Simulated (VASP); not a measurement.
# ThGe (Fm-3m) in VASP: single point with LDA

Aim: the single point of ThGe with LDA.

Program: VASP 6.6.1. These are calculated values, not measurements. Logs are shortened: lines on timing, memory, paths and dates and some standing lists are left out, and cuts for length are marked.

### Step 1. The cell of the first run

The structure is cubic, space group Fm-3m (No. 225). Conventional cell: a = 6.046 Å, b = 6.046 Å, c = 6.046 Å, α = 90.00°, β = 90.00°, γ = 90.00°. Within 4.0 Å of Th (site symmetry m-3m) lie 6 Ge at 3.02 Å. Ge (site symmetry m-3m) has 6 Th at 3.02 Å within 4.0 Å.

### Step 2. Single point, LDA

File INCAR:

```
ALGO = Normal ; EDIFF = 1E-6
ENCUT = 520 ; ISIF = 2
ISMEAR = 0 ; LASPH = T
LCHARG = F ; LREAL = F
LWAVE = F ; NBANDS = 20
NELM = 100 ; PREC = Accurate
SIGMA = 0.1
```

File KPOINTS:

```
k-points
0
Gamma
  6 6 6
```

File POSCAR:

```
ThGe
1.0
   -3.0230000000      0.0000000000      3.0230000000
    0.0000000000      3.0230000000      3.0230000000
   -3.0230000000      3.0230000000      0.0000000000
Th Ge
1 1
Direct
    0.5000000000      0.5000000000      0.5000000000
    0.0000000000      0.0000000000      0.0000000000
```

Potentials or basis: VASP PAW LDA potentials, release 64 (Th, Ge_d).

Started as:

```bash
> cat potpaw_LDA.64/Th/POTCAR potpaw_LDA.64/Ge_d/POTCAR > POTCAR
> mpirun -np 1 vasp_std > vasp.out
```

OUTCAR:

```text
EDIFF = 1E-6
   ENCUT = 520
   ISIF = 2
   ISMEAR = 0
   LASPH = T
   LREAL = F
   NELM = 100
   PREC = Accurate

 ion  position               nearest neighbor table
   1  0.500  0.500  0.500-   2 3.02   2 3.02   2 3.02   2 3.02   2 3.02   2 3.02
   2  0.000  0.000  0.000-   1 3.02   1 3.02   1 3.02   1 3.02   1 3.02   1 3.02

  LATTYP: Found a face centered cubic cell.
 ALAT       =     6.0460000000

  Lattice vectors:

 A1 = (  -3.0230000000,   0.0000000000,   3.0230000000)
 A2 = (   0.0000000000,   3.0230000000,   3.0230000000)
 A3 = (  -3.0230000000,   3.0230000000,   0.0000000000)

Analysis of symmetry for initial positions (statically):
=====================================================================
 Subroutine PRICEL returns:
 Original cell was already a primitive cell.

 Routine SETGRP: Setting up the symmetry group for a
 face centered cubic supercell.

 Subroutine GETGRP returns: Found 48 space group operations
[... 9 lines left out ...]

 Routine SETGRP: Setting up the symmetry group for a
 face centered cubic supercell.

 Subroutine GETGRP returns: Found 48 space group operations
[... 11 lines left out ...]
                                     Primitive cell

  volume of cell :      55.2515

  direct lattice vectors                    reciprocal lattice vectors
    -3.023000000  0.000000000  3.023000000    -0.165398611 -0.165398611  0.165398611
     0.000000000  3.023000000  3.023000000     0.165398611  0.165398611  0.165398611
    -3.023000000  3.023000000  0.000000000    -0.165398611  0.165398611 -0.165398611

  length of vectors
     4.275167599  4.275167599  4.275167599     0.286478797  0.286478797  0.286478797

  position of ions in fractional coordinates (direct lattice)
     0.500000000  0.500000000  0.500000000
     0.000000000  0.000000000  0.000000000

  ion indices of the primitive-cell ions
   primitive index   ion index
                 1           1
                 2           2

----------------------------------------------------------------------------------------

 KPOINTS: k-points

Automatic generation of k-mesh.
 Grid dimensions read from file:
 generate k-points for:    6    6    6

 Generating k-lattice:

  Cartesian coordinates                     Fractional coordinates (reciprocal lattice)
    -0.027566435 -0.027566435  0.027566435     0.166666667  0.000000000  0.000000000
     0.027566435  0.027566435  0.027566435     0.000000000  0.166666667  0.000000000
    -0.027566435  0.027566435 -0.027566435     0.000000000  0.000000000  0.166666667

  Length of vectors
     0.047746466  0.047746466  0.047746466

  Shift w.r.t. Gamma in fractional coordinates (k-lattice)
     0.000000000  0.000000000  0.000000000

 Subroutine IBZKPT returns following result:
 ===========================================

 Found     16 irreducible k-points:

 Following reciprocal coordinates:
            Coordinates               Weight
  0.000000  0.000000  0.000000      1.000000
  0.166667  0.000000  0.000000      8.000000
  0.333333  0.000000  0.000000      8.000000
  0.500000  0.000000  0.000000      4.000000
  0.166667  0.166667  0.000000      6.000000
  0.333333  0.166667  0.000000     24.000000
[... 8 lines left out ...]
 -0.333333  0.333333  0.166667     24.000000
 -0.333333  0.500000  0.166667     12.000000
   k-points           NKPTS =     16   k-points in BZ     NKDIM =     16   number of bands    NBANDS=     20
   number of dos      NEDOS =    301   number of ions     NIONS =      2
   total plane-waves  NPLWV =  32768
   dimension x,y,z NGX =    32 NGY =   32 NGZ =   32
   dimension x,y,z NGXF=    64 NGYF=   64 NGZF=   64
   ions per type =               1   1
   NGX,Y,Z   is equivalent  to a cutoff of  12.44, 12.44, 12.44 a.u.
   NGXF,Y,Z  is equivalent  to a cutoff of  24.89, 24.89, 24.89 a.u.
 SYSTEM =  unknown system
   PREC   = accura    normal or accurate (medium, high low for compatibility)
   ISTART =      0    job   : 0-new  1-cont  2-samecut
   ICHARG =      2    charge: 1-file 2-atom 10-const
   ISPIN  =      1    spin polarized calculation?
   LNONCOLLINEAR =      F non collinear calculations
   LSORBIT =      F    spin-orbit coupling
   LASPH  =      T    aspherical Exc in radial PAW
   ENCUT  =  520.0 eV  38.22 Ry    6.18 a.u.   7.95  7.95  7.95*2*pi/ulx,y,z
   NELM   =    100;   NELMIN=  2; NELMDL= -5     # of ELM steps
   EDIFF  = 0.1E-05   stopping-criterion for ELM
   LREAL  =      F    real-space projection
   EDIFFG = 0.1E-04   stopping-criterion for IOM
   NSW    =      0    number of steps for IOM
   IBRION =     -1    ionic relax: 0-MD 1-quasi-New 2-CG
   NFREE  =      0    steps in history (QN), initial steepest desc. (CG)
   ISIF   =      2    stress and relaxation
   ISYM   =      2    0-nonsym 1-usesym 2-fastsym
   POTIM  = 0.5000    time-step for ionic-motion
   TEBEG  =    0.0;   TEEND  =   0.0 temperature during run
   PSTRESS=    0.0 pullay stress
   NELECT =      26.0000    total number of electrons
   NUPDOWN=      -1.0000    fix difference up-down
   EMIN   =  10.00;   EMAX   =-10.00  energy-range for DOS
   EFERMI =   0.00;   METHOD = LEGACY
   ISMEAR =     0;   SIGMA  =   0.10  broadening in eV -4-tet -1-fermi 0-gaus
   EFERMI_NEDOS =   21; number of points for ismear=-14 and -15
   IALGO  =     38    algorithm
   IMIX   =      4    mixing-type and parameters
     AMIX     =   0.40;   BMIX     =  1.00
     AMIX_MAG =   1.60;   BMIX_MAG =  1.00
  volume/ion in A,a.u.               =      27.63       186.43
  Fermi-wavevector in a.u.,A,eV,Ry     =   1.273360  2.406301 22.061101  1.621445
  Thomas-Fermi vector in A             =   2.406187
   LORBIT       =      0    0 simple, 1 ext, 2 COOP (PROOUT), +10 PAW based schemes
   GGA     = CA    functional components
   LHFCALC =     F    Hartree Fock is set to
   AEXX    =    0.0000 exact exchange contribution
   IVDW    =     0    specifies the selected vdW correction
   LEPSILON=     F    determine dielectric tensor
   LRPA    =     F    only Hartree local field effects (RPA)
 non-spin polarized calculation
 Gauss-broadening in eV      SIGMA  =   0.10
  energy-cutoff  :      520.00
  volume of cell :       55.25
 maximum number of plane-waves:      1524
   NGX = 15   NGY = 15   NGZ = 15

 number of electron      26.0000008 magnetization

 Free energy of the ion-electron system (eV)
  ---------------------------------------------------
  ext. energy  EPLUGINS =         0.00000000
  ---------------------------------------------------
  free energy    TOTEN  =       -14.88414563 eV

  energy without entropy =      -14.88036002  energy(sigma->0) =      -14.88225282

 E-fermi :   5.7959     XC(G=0): -10.7607

 val. band max:        5.7187144603   @ k =   0.3333   0.3333   0.0000
 cond. band min:       5.8583140836   @ k =   0.1667   0.1667   0.0000
 fundamental gap:      0.1395996233
 Fermi energy:         5.7959400283

 k-point     1 :       0.0000    0.0000    0.0000
  band No.  band energies     occupation
      1     -33.5526      2.00000
      2     -17.5826      2.00000
      3     -17.5826      2.00000
      4     -17.5513      2.00000
      5     -17.5513      2.00000
      6     -17.5513      2.00000
[... 12 lines left out ...]
     19       7.9043      0.00000
     20       8.5037      0.00000

 k-point     2 :       0.1667    0.0000    0.0000
  band No.  band energies     occupation
      1     -33.5465      2.00000
      2     -17.5853      2.00000
      3     -17.5853      2.00000
      4     -17.5514      2.00000
      5     -17.5507      2.00000
      6     -17.5507      2.00000
[... 12 lines left out ...]
     19       8.0911      0.00000
     20       8.5173      0.00000

 k-point     3 :       0.3333    0.0000    0.0000
  band No.  band energies     occupation
      1     -33.5343      2.00000
      2     -17.5909      2.00000
      3     -17.5909      2.00000
      4     -17.5517      2.00000
      5     -17.5495      2.00000
      6     -17.5495      2.00000
[... 12 lines left out ...]
     19       8.3169      0.00000
     20       8.5270      0.00000

 k-point     4 :       0.5000    0.0000    0.0000
  band No.  band energies     occupation
      1     -33.5281      2.00000
      2     -17.5937      2.00000
      3     -17.5937      2.00000
      4     -17.5519      2.00000
      5     -17.5489      2.00000
      6     -17.5489      2.00000
[... 12 lines left out ...]
     19       8.4173      0.00000
     20       8.5348      0.00000

 k-point     5 :       0.1667    0.1667    0.0000
  band No.  band energies     occupation
      1     -33.5446      2.00000
      2     -17.5881      2.00000
      3     -17.5821      2.00000
      4     -17.5517      2.00000
      5     -17.5504      2.00000
      6     -17.5504      2.00000
[... 12 lines left out ...]
     19       8.0972      0.00000
     20       8.6708      0.00000

 k-point     6 :       0.3333    0.1667    0.0000
  band No.  band energies     occupation
      1     -33.5345      2.00000
      2     -17.5901      2.00000
      3     -17.5846      2.00000
      4     -17.5518      2.00000
      5     -17.5495      2.00000
      6     -17.5492      2.00000
[... 12 lines left out ...]
     19       8.2403      0.00000
     20       8.5890      0.00000

 k-point     7 :       0.5000    0.1667    0.0000
  band No.  band energies     occupation
      1     -33.5264      2.00000
      2     -17.5904      2.00000
      3     -17.5895      2.00000
      4     -17.5514      2.00000
      5     -17.5491      2.00000
      6     -17.5484      2.00000
[... 12 lines left out ...]
     19       8.3815      0.00000
     20       8.5108      0.00000
[... 93 lines left out ...]
 k-point    12 :      -0.3333    0.3333    0.0000
  band No.  band energies     occupation
      1     -33.5226      2.00000
      2     -17.5900      2.00000
      3     -17.5818      2.00000
      4     -17.5508      2.00000
      5     -17.5490      2.00000
      6     -17.5477      2.00000
[... 12 lines left out ...]
     19       8.3684      0.00000
     20       8.4916      0.00000

 k-point    13 :       0.5000    0.5000    0.0000
  band No.  band energies     occupation
      1     -33.5211      2.00000
      2     -17.5805      2.00000
      3     -17.5765      2.00000
      4     -17.5530      2.00000
      5     -17.5466      2.00000
      6     -17.5466      2.00000
[... 12 lines left out ...]
     19       8.3622      0.00000
     20       9.3077      0.00000

 k-point    14 :       0.5000    0.3333    0.1667
  band No.  band energies     occupation
      1     -33.5266      2.00000
      2     -17.5896      2.00000
      3     -17.5832      2.00000
      4     -17.5515      2.00000
      5     -17.5490      2.00000
      6     -17.5480      2.00000
[... 12 lines left out ...]
     19       8.3352      0.00000
     20       8.5320      0.00000

 k-point    15 :      -0.3333    0.3333    0.1667
  band No.  band energies     occupation
      1     -33.5226      2.00000
      2     -17.5900      2.00000
      3     -17.5817      2.00000
      4     -17.5505      2.00000
      5     -17.5498      2.00000
      6     -17.5473      2.00000
[... 12 lines left out ...]
     19       8.3683      0.00000
     20       8.4736      0.00000

 k-point    16 :      -0.3333    0.5000    0.1667
  band No.  band energies     occupation
      1     -33.5208      2.00000
      2     -17.5866      2.00000
      3     -17.5774      2.00000
      4     -17.5517      2.00000
      5     -17.5485      2.00000
      6     -17.5466      2.00000
[... 12 lines left out ...]
     19       8.3592      0.00000
     20       8.5611      0.00000

------------------------ aborting loop because EDIFF is reached ----------------------------------------

  FORCE on cell =-STRESS in cart. coord.  units (eV):
  Direction    XX          YY          ZZ          XY          YZ          ZX
  --------------------------------------------------------------------------------------
  -------------------------------------------------------------------------------------
  Total       -1.0117721     -1.0117721     -1.0117721      0.0000000     -0.0000000      0.0000000
  in kB      -29.3392402    -29.3392402    -29.3392402      0.0000000     -0.0000000      0.0000000
  external PRESSURE =     -29.3392402 kB  Pullay stress =       0.0000000 kB

 VOLUME and BASIS-vectors are now :
 -----------------------------------------------------------------------------
  energy-cutoff  :      520.00
  volume of cell :       55.25
      direct lattice vectors                 reciprocal lattice vectors
    -3.023000000  0.000000000  3.023000000    -0.165398611 -0.165398611  0.165398611
     0.000000000  3.023000000  3.023000000     0.165398611  0.165398611  0.165398611
    -3.023000000  3.023000000  0.000000000    -0.165398611  0.165398611 -0.165398611

 POSITION                                       TOTAL-FORCE (eV/Angst)
 -----------------------------------------------------------------------------------
     -3.02300      3.02300      3.02300        -0.000000     -0.000000      0.000000
      0.00000      0.00000      0.00000         0.000000      0.000000     -0.000000
 -----------------------------------------------------------------------------------
    total drift:                                0.000000      0.000000     -0.000000

  FREE ENERGIE OF THE ION-ELECTRON SYSTEM (eV)
  ---------------------------------------------------
  free  energy   TOTEN  =       -14.8841456276 eV

  energy  without entropy=      -14.8803600216  energy(sigma->0) =      -14.88225282
```

Wall time 13 s (1 thread of Intel Xeon Platinum 8488C (Sapphire Rapids), shared host); peak memory 0.14 GiB.

Results:

```
Free energy            : -14.8841 eV
Pressure               : -2.9 GPa
Band gap on the k mesh : zero (band 13 reaches 5.91 eV, above the bottom of band 14 at 5.72 eV)
```

Caveat: spin-orbit coupling is left out, which moves the levels of the heavy elements.
